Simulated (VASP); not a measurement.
# Band gap of Bi2Te2Se at several levels of theory, part 2 of 2

Aim: the gap of Bi2Te2Se on one structure at many levels of theory. The starting structure is a cell with measured lattice constants from the literature and the atomic positions of a computed structure of the Materials Project. Cell and atoms stay as given. Meshes and data sets differ where the inputs say so.

VASP 6.6.1.

Results so far: LDA 0.042 eV; PBE 0.139 eV.

## 5. Bands with TB-mBJ

Level of this step: TB-mBJ; plane waves and PAW (Bi_d, Te, Se) (VASP).

TB-mBJ is a local potential fitted to gaps: it costs far less than a hybrid but gives no energy. Its energies, forces and stress mean nothing.

INCAR

```
SYSTEM = Bi2Te2Se
PREC = Accurate
ENCUT = 350
EDIFF = 1E-06
NELM = 150
ISMEAR = 0
SIGMA = 0.03
LREAL = .FALSE.
ALGO = Normal
METAGGA = MBJ
LASPH = .TRUE.
NBANDS = 39
LORBIT = 11
LWAVE = .FALSE.
LCHARG = .FALSE.
KPAR = 4
```

POSCAR

```
Bi2Te2Se
1.0
    2.1533498687      1.2432371263      9.9984670000
   -2.1533498687      1.2432371263      9.9984670000
    0.0000000000     -2.4864742527      9.9984670000
Bi Te Se
2 2 1
Direct
    0.3917212400      0.3917212400      0.3917212400
    0.6082787600      0.6082787600      0.6082787600
    0.7804048700      0.7804048700      0.7804048700
    0.2195951300      0.2195951300      0.2195951300
    0.0000000000      0.0000000000      0.0000000000
```

KPOINTS

```
Automatic mesh
0
Gamma
6 6 6
0 0 0
```

KPOINTS_OPT

```
Line mode
8
Line-mode
Reciprocal
  0.00000000   0.00000000   0.00000000 GAMMA
  0.50000000   0.00000000   0.00000000 L

  0.50000000   0.00000000   0.00000000 L
  0.50000000   0.17697408  -0.17697408 B1

  0.82302592   0.50000000   0.17697408 B
  0.50000000   0.50000000   0.50000000 Z

  0.50000000   0.50000000   0.50000000 Z
  0.00000000   0.00000000   0.00000000 GAMMA

  0.00000000   0.00000000   0.00000000 GAMMA
  0.33848704   0.00000000  -0.33848704 X

  0.66151296   0.33848704   0.00000000 Q
  0.50000000   0.50000000   0.00000000 F

  0.50000000   0.50000000   0.00000000 F
  0.66151296   0.66151296   0.17697408 P1

  0.66151296   0.66151296   0.17697408 P1
  0.50000000   0.50000000   0.50000000 Z

  0.50000000   0.00000000   0.00000000 L
  0.82302592   0.33848704   0.33848704 P
```

Potentials, in the order of the species: Bi_d, Te and Se (PBE family, release 64).

Run with:

```sh
$ mpirun -np 4 vasp_std
```

The program printed:

```text
[banner, memory and clock lines left out]
running    4 mpi-ranks, on    1 nodes
[...]
[... a notice as in an earlier step ...]

 LDA part: xc-table for (None), standard interpolation
 POSCAR, INCAR and KPOINTS ok, starting setup
[...]
entering main loop
       N       E                     dE             d eps       ncg     rms          rms(c)
DAV:   1     0.355607615430E+04    0.35561E+04   -0.17606E+04  2512   0.933E+02
DAV:   2     0.319535992885E+04   -0.36072E+03   -0.34103E+03  2617   0.279E+02
DAV:   3     0.315641868991E+04   -0.38941E+02   -0.37874E+02  3167   0.108E+02
DAV:   4     0.315486223729E+04   -0.15565E+01   -0.15511E+01  3069   0.235E+01
[...]
DAV:  37     0.315805544162E+04    0.32747E-04   -0.14112E-09  1346   0.266E-04    0.466E-04
DAV:  38     0.315805543751E+04   -0.41130E-05   -0.98027E-10  1353   0.148E-04    0.430E-04
DAV:  39     0.315805543685E+04   -0.65835E-06   -0.25812E-10  1346   0.732E-05
   1 F= 0.31580554E+04 E0= 0.31580554E+04  d E =-.328679E-26
 Start KPOINTS_OPT (optional k-point list driver)
k-point batch [1-32\72]
       N       E                     dE             ncg
DAV:   1     0.201526089924E+04   -0.18291E+05     2512
DAV:   2    -0.970715510173E+04   -0.11722E+05     2652
DAV:   3    -0.110458451481E+05   -0.13387E+04     3030
DAV:   4    -0.111022865468E+05   -0.56441E+02     3169
DAV:   5    -0.111049926924E+05   -0.27061E+01     3853
DAV:   6    -0.111050393477E+05   -0.46655E-01     3792
DAV:   7    -0.111050403885E+05   -0.10408E-02     3794
DAV:   8    -0.111050404140E+05   -0.25467E-04     3432
DAV:   9    -0.111050404148E+05   -0.77282E-06     1986
[...]
k-point batch [65-72\72]
       N       E                     dE             ncg
DAV:   1     0.236214259239E+05   -0.85227E+04      624
DAV:   2     0.206688420233E+05   -0.29526E+04      656
DAV:   3     0.203462358583E+05   -0.32261E+03      751
DAV:   4     0.203329447917E+05   -0.13291E+02      816
DAV:   5     0.203324892576E+05   -0.45553E+00      908
DAV:   6     0.203324754292E+05   -0.13828E-01      952
DAV:   7     0.203324752482E+05   -0.18094E-03      923
DAV:   8     0.203324752385E+05   -0.97274E-05      816
DAV:   9     0.203324752382E+05   -0.33266E-06      490
```

It took 13 min on 4 MPI ranks of AMD EPYC 7R43, shared host; peak memory 2.5 GiB.

From OUTCAR (step 5):

```text
  Total      -71.7856580    -71.7856580    -68.9707846      0.0000000      0.0000000      0.0000000
  in kB     -716.1352166   -716.1352166   -688.0539814      0.0000000      0.0000000      0.0000000
  external PRESSURE =    -706.7748048 kB  Pullay stress =       0.0000000 kB

 POSITION                                       TOTAL-FORCE (eV/Angst)
 -----------------------------------------------------------------------------------
      0.00000     -0.00000     11.74984         0.000000     -0.000000      0.174591
      0.00000     -0.00000     18.24557         0.000000      0.000000     -0.174591
      0.00000     -0.00000     23.40856         0.000000     -0.000000      1.234806
      0.00000     -0.00000      6.58684         0.000000      0.000000     -1.234806
      0.00000      0.00000      0.00000         0.000000     -0.000000      0.000000
 -----------------------------------------------------------------------------------
    total drift:                                0.000000      0.000000     -0.000000

  FREE ENERGIE OF THE ION-ELECTRON SYSTEM (eV)
  ---------------------------------------------------
  free  energy   TOTEN  =      3158.0554368496 eV

  energy  without entropy=     3158.0554368496  energy(sigma->0) =     3158.05543685

[... 2 parts as in an earlier step ...]

[... 1 further part left out ...]
[key lines of the parts left out:]
E-fermi :   5.8394
```

TB-mBJ gives a direct gap of 0.643 eV. The least gap is +0.601 eV from that of LDA.

## 6. Bands with LDA + spin-orbit coupling

Spin-orbit coupling is switched on in this step.

INCAR

```
SYSTEM = Bi2Te2Se
PREC = Accurate
ENCUT = 350
EDIFF = 1E-06
NELM = 100
ISMEAR = 0
SIGMA = 0.03
LREAL = .FALSE.
ALGO = Normal
GGA = CA
LNONCOLLINEAR = .TRUE.
MAGMOM = 0 0 0 0 0 0 0 0 0 0 0 0 0 0 0
NBANDS = 60
GGA_COMPAT = .FALSE.
LASPH = .TRUE.
LSORBIT = .TRUE.
LORBIT = 11
LWAVE = .FALSE.
LCHARG = .FALSE.
KPAR = 4
```

POSCAR is that of step 5.

KPOINTS is that of step 5.

KPOINTS_OPT is that of step 5.

The projector-augmented-wave data sets are Bi_d, Te and Se (LDA family, release 64).

Run with:

```sh
$ mpirun -np 4 vasp_ncl
```

The program printed:

```text
[... set-up lines as in an earlier step ...]
 entering main loop
       N       E                     dE             d eps       ncg     rms          rms(c)
DAV:   1     0.420065937318E+03    0.42007E+03   -0.17824E+04  3856   0.120E+03
DAV:   2     0.289524893205E+02   -0.39111E+03   -0.37567E+03  4168   0.353E+02
DAV:   3    -0.215150235149E+02   -0.50468E+02   -0.48847E+02  4796   0.153E+02
DAV:   4    -0.240183462223E+02   -0.25033E+01   -0.24725E+01  4512   0.367E+01
[...]
DAV:  12    -0.237942247009E+02    0.18489E-05   -0.11303E-05  4144   0.198E-02    0.213E-02
DAV:  13    -0.237942268097E+02   -0.21088E-05   -0.93868E-06  3560   0.144E-02    0.784E-03
DAV:  14    -0.237942268462E+02   -0.36494E-07   -0.36898E-07  2280   0.490E-03
   1 F= -.23794227E+02 E0= -.23794227E+02  d E =-.833324E-07  mag=    -0.0000    -0.0000    -0.0000
 Start KPOINTS_OPT (optional k-point list driver)
k-point batch [1-32\72]
       N       E                     dE             ncg
DAV:   1     0.329979576355E+04   -0.15143E+05     3896
DAV:   2    -0.922234708353E+04   -0.12522E+05     4188
DAV:   3    -0.108632874579E+05   -0.16409E+04     4720
DAV:   4    -0.109506228549E+05   -0.87335E+02     4512
[...]
DAV:   8    -0.109550542217E+05   -0.63395E-04     5140
DAV:   9    -0.109550542241E+05   -0.24124E-05     3332
DAV:  10    -0.109550542244E+05   -0.31002E-06     2596
k-point batch [33-64\72]
       N       E                     dE             ncg
DAV:   1     0.304851430550E+04   -0.23805E+05     3856
DAV:   2    -0.947233985495E+04   -0.12521E+05     4224
DAV:   3    -0.110401359314E+05   -0.15678E+04     4720
DAV:   4    -0.111181797276E+05   -0.78044E+02     4544
DAV:   5    -0.111221034108E+05   -0.39237E+01     5324
DAV:   6    -0.111221935461E+05   -0.90135E-01     5320
```

It took 31 min on 4 MPI ranks.

The run was stopped at its time limit.

## 7. Bands with r2SCAN + spin-orbit coupling

INCAR, as its differences from that of step 6:

```diff
@@ -9,3 +9,4 @@
 ALGO = Normal
-GGA = CA
+METAGGA = R2SCAN
+LASPH = .TRUE.
 LNONCOLLINEAR = .TRUE.
@@ -14,3 +15,2 @@
 GGA_COMPAT = .FALSE.
-LASPH = .TRUE.
 LSORBIT = .TRUE.
```

POSCAR is that of step 6.

KPOINTS is that of step 6.

KPOINTS_OPT is that of step 6.

The projector-augmented-wave data sets are Bi_d, Te and Se (PBE family, release 64).

Run with:

```sh
$ mpirun -np 4 vasp_ncl
```

The program printed:

```text
[... set-up lines as in an earlier step ...]
 entering main loop
       N       E                     dE             d eps       ncg     rms          rms(c)
DAV:   1     0.259700509807E+03    0.25970E+03   -0.18312E+04  3856   0.124E+03
DAV:   2    -0.141200746773E+03   -0.40090E+03   -0.38522E+03  4152   0.364E+02
DAV:   3    -0.192665228475E+03   -0.51464E+02   -0.49819E+02  4796   0.157E+02
DAV:   4    -0.195212501396E+03   -0.25473E+01   -0.25174E+01  4564   0.377E+01
DAV:   5    -0.195348924128E+03   -0.13642E+00   -0.13626E+00  5348   0.782E+00    0.736E+00
```

It took 31 min on 4 MPI ranks.

The run was stopped at its time limit.

## 8. Bands with TB-mBJ + spin-orbit coupling

INCAR, as its differences from that of step 7:

```diff
@@ -4,3 +4,3 @@
 EDIFF = 1E-06
-NELM = 100
+NELM = 150
 ISMEAR = 0
@@ -9,3 +9,3 @@
 ALGO = Normal
-METAGGA = R2SCAN
+METAGGA = MBJ
 LASPH = .TRUE.
```

POSCAR is that of step 7.

KPOINTS is that of step 7.

KPOINTS_OPT is that of step 7.

Run with:

```sh
$ mpirun -np 4 vasp_ncl
```

The program printed:

```text
[... set-up lines as in an earlier step ...]
 entering main loop
       N       E                     dE             d eps       ncg     rms          rms(c)
DAV:   1     0.359117130204E+04    0.35912E+04   -0.17911E+04  3848   0.121E+03
DAV:   2     0.320523498501E+04   -0.38594E+03   -0.37077E+03  4136   0.353E+02
DAV:   3     0.315584232138E+04   -0.49393E+02   -0.47783E+02  4772   0.152E+02
DAV:   4     0.315334626192E+04   -0.24961E+01   -0.24642E+01  4764   0.363E+01
[...]
DAV:  12     0.315626930769E+04    0.16061E-02   -0.10706E-02  4044   0.559E-01    0.259E-01
DAV:  13     0.315625976578E+04   -0.95419E-02   -0.32414E-03  4748   0.336E-01    0.231E-01
DAV:  14     0.315634342352E+04    0.83658E-01   -0.12874E-03  4028   0.265E-01    0.218E-01
 hard stop encountered!  aborting job ...
 -----------------------------------------------------------------------------
|                                                                             |
|           W    W    AA    RRRRR   N    N  II  N    N   GGGG   !!!           |
|           W    W   A  A   R    R  NN   N  II  NN   N  G    G  !!!           |
|           W    W  A    A  R    R  N N  N  II  N N  N  G       !!!           |
|           W WW W  AAAAAA  RRRRR   N  N N  II  N  N N  G  GGG   !            |
|           WW  WW  A    A  R   R   N   NN  II  N   NN  G    G                |
|           W    W  A    A  R    R  N    N  II  N    N   GGGG   !!!           |
|                                                                             |
|     The electronic self-consistency was not achieved in the given           |
|     number of steps (NELM). The forces and other quantities evaluated       |
|     might not be reliable so examine the results carefully. If you find     |
|     spurious results, we suggest increasing NELM, if you were close to      |
|     convergence or switching to a different ALGO or adjusting the           |
|     density mixing parameters otherwise.                                    |
|                                                                             |
 -----------------------------------------------------------------------------

 soft stop encountered!  aborting job ...
   1 F= 0.31563434E+04 E0= 0.31563434E+04  d E =-.738554E-05  mag=    -0.0000     0.0000     0.0000
 Start KPOINTS_OPT (optional k-point list driver)
k-point batch [1-32\72]
       N       E                     dE             ncg
```

Elapsed: 31 min, on 4 MPI ranks.

The run was stopped at its time limit.

## 9. Comparison

```tsv
level	ended	gap (eV)	least direct gap (eV)	mesh	core minutes
LDA	converged	0.042	0.042	6×6×6	22.7
PBE	converged	0.139	0.139	6×6×6	23.3
r2SCAN	cut off by time	-	-	6×6×6	84.1
TB-mBJ	converged	0.643	0.643	6×6×6	53.3
LDA + spin-orbit coupling	cut off by time	-	-	6×6×6	124.0
r2SCAN + spin-orbit coupling	cut off by time	-	-	6×6×6	124.0
TB-mBJ + spin-orbit coupling	cut off by time	-	-	6×6×6	124.0
```

Core minutes are wall time times ranks of the run shown, on a shared host.

## 10. Summary of results

| Property | Result |
| --- | --- |
| gap, LDA | 0.042 eV |
| gap, PBE | 0.139 eV |
| gap, TB-mBJ | 0.643 eV |

Without spin-orbit coupling the gap of Bi2Te2Se runs from 0.042 eV (LDA) to 0.643 eV (TB-mBJ). Where a semilocal level gives no gap or a very small one, its bands may be inverted, and differences from it then say little. No run with spin-orbit coupling gave a result here, and with elements this heavy it can change the gap or reorder the bands. LASPH is on in some of these runs and off in others, which adds a little to the differences. With LDA the atoms feel forces of up to 0.6 eV/Å on this structure, so their positions aren't those of that level, which can move the gap. These are gaps between Kohn-Sham or generalised Kohn-Sham levels of a static lattice, without excitons or temperature. No result to use came from r2SCAN, LDA + spin-orbit coupling, r2SCAN + spin-orbit coupling and TB-mBJ + spin-orbit coupling. Further runs on this material are not shown.

[Lines on the potential files, build, host, timing and source positions are cut from VASP's logs without a mark.]

[Logs are printed without paths, hosts, clocks, repeated set-up lines and the standing remarks that a program may print on its own settings, such as how far it seeks lower states.]

[Hosts, paths, dates, database ids (printed as entryN), source tags and the programs' standing remarks are cut or masked in the printed files.]
